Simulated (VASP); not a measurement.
Data:

```
CELL_PARAMETERS angstrom
      0.00000     2.73061     2.73061
      2.73061     0.00000     2.73061
      2.73061     2.73061     0.00000
ATOMIC_POSITIONS crystal
  Ce 0.00000 0.00000 0.00000
  O  0.25000 0.25000 0.25000
  O  0.75000 0.75000 0.75000
```

Method: PBE GGA, VASP's PBE PAW potentials (set 64) (plane waves; VASP). Numerical set-up: 650 eV cut-off, 6×6×6 Γ-centred mesh, Gaussian smearing of 0.050 eV, potentials Ce O.

### Question
Give the elastic stiffness tensor with the ions relaxed (GPa, in the frame of the cell).

### Answer

```csv
,xx,yy,zz,yz,xz,xy
xx,332,95.7,95.7,0.0,0.0,0.0
yy,95.7,332,95.7,0.0,0.0,0.0
zz,95.7,95.7,332,0.0,0.0,0.0
yz,0.0,0.0,0.0,49.8,0.0,0.0
xz,0.0,0.0,0.0,0.0,49.8,0.0
xy,0.0,0.0,0.0,0.0,0.0,49.8
```

### Question
What does the run give for the Hill bulk modulus, Hill shear modulus, Young's modulus, Poisson's ratio?

### Answer

| Property | Result |
|---|---|
| Hill bulk modulus | 175 GPa |
| Hill shear modulus | 71.0 GPa |
| Young's modulus | 188 GPa |
| Poisson's ratio | 0.321 |

Measured: C11 403 GPa (computed value off by -17.5 %), C12 105 GPa (computed value off by -8.9 %), C44 60.0 GPa (computed value off by -17.0 %), as given by Atomistic and experimental study on thermal conductivity of bulk and porous cerium dioxide (PMC6474893). The calculation is for a static lattice, while the measured C11, C12, C44 hold thermal and zero-point effects, which are part of the difference.

The compound is CeO2 in the fluorite structure. It was relaxed first. The run is not spin-polarised, so no magnetic state was tried.
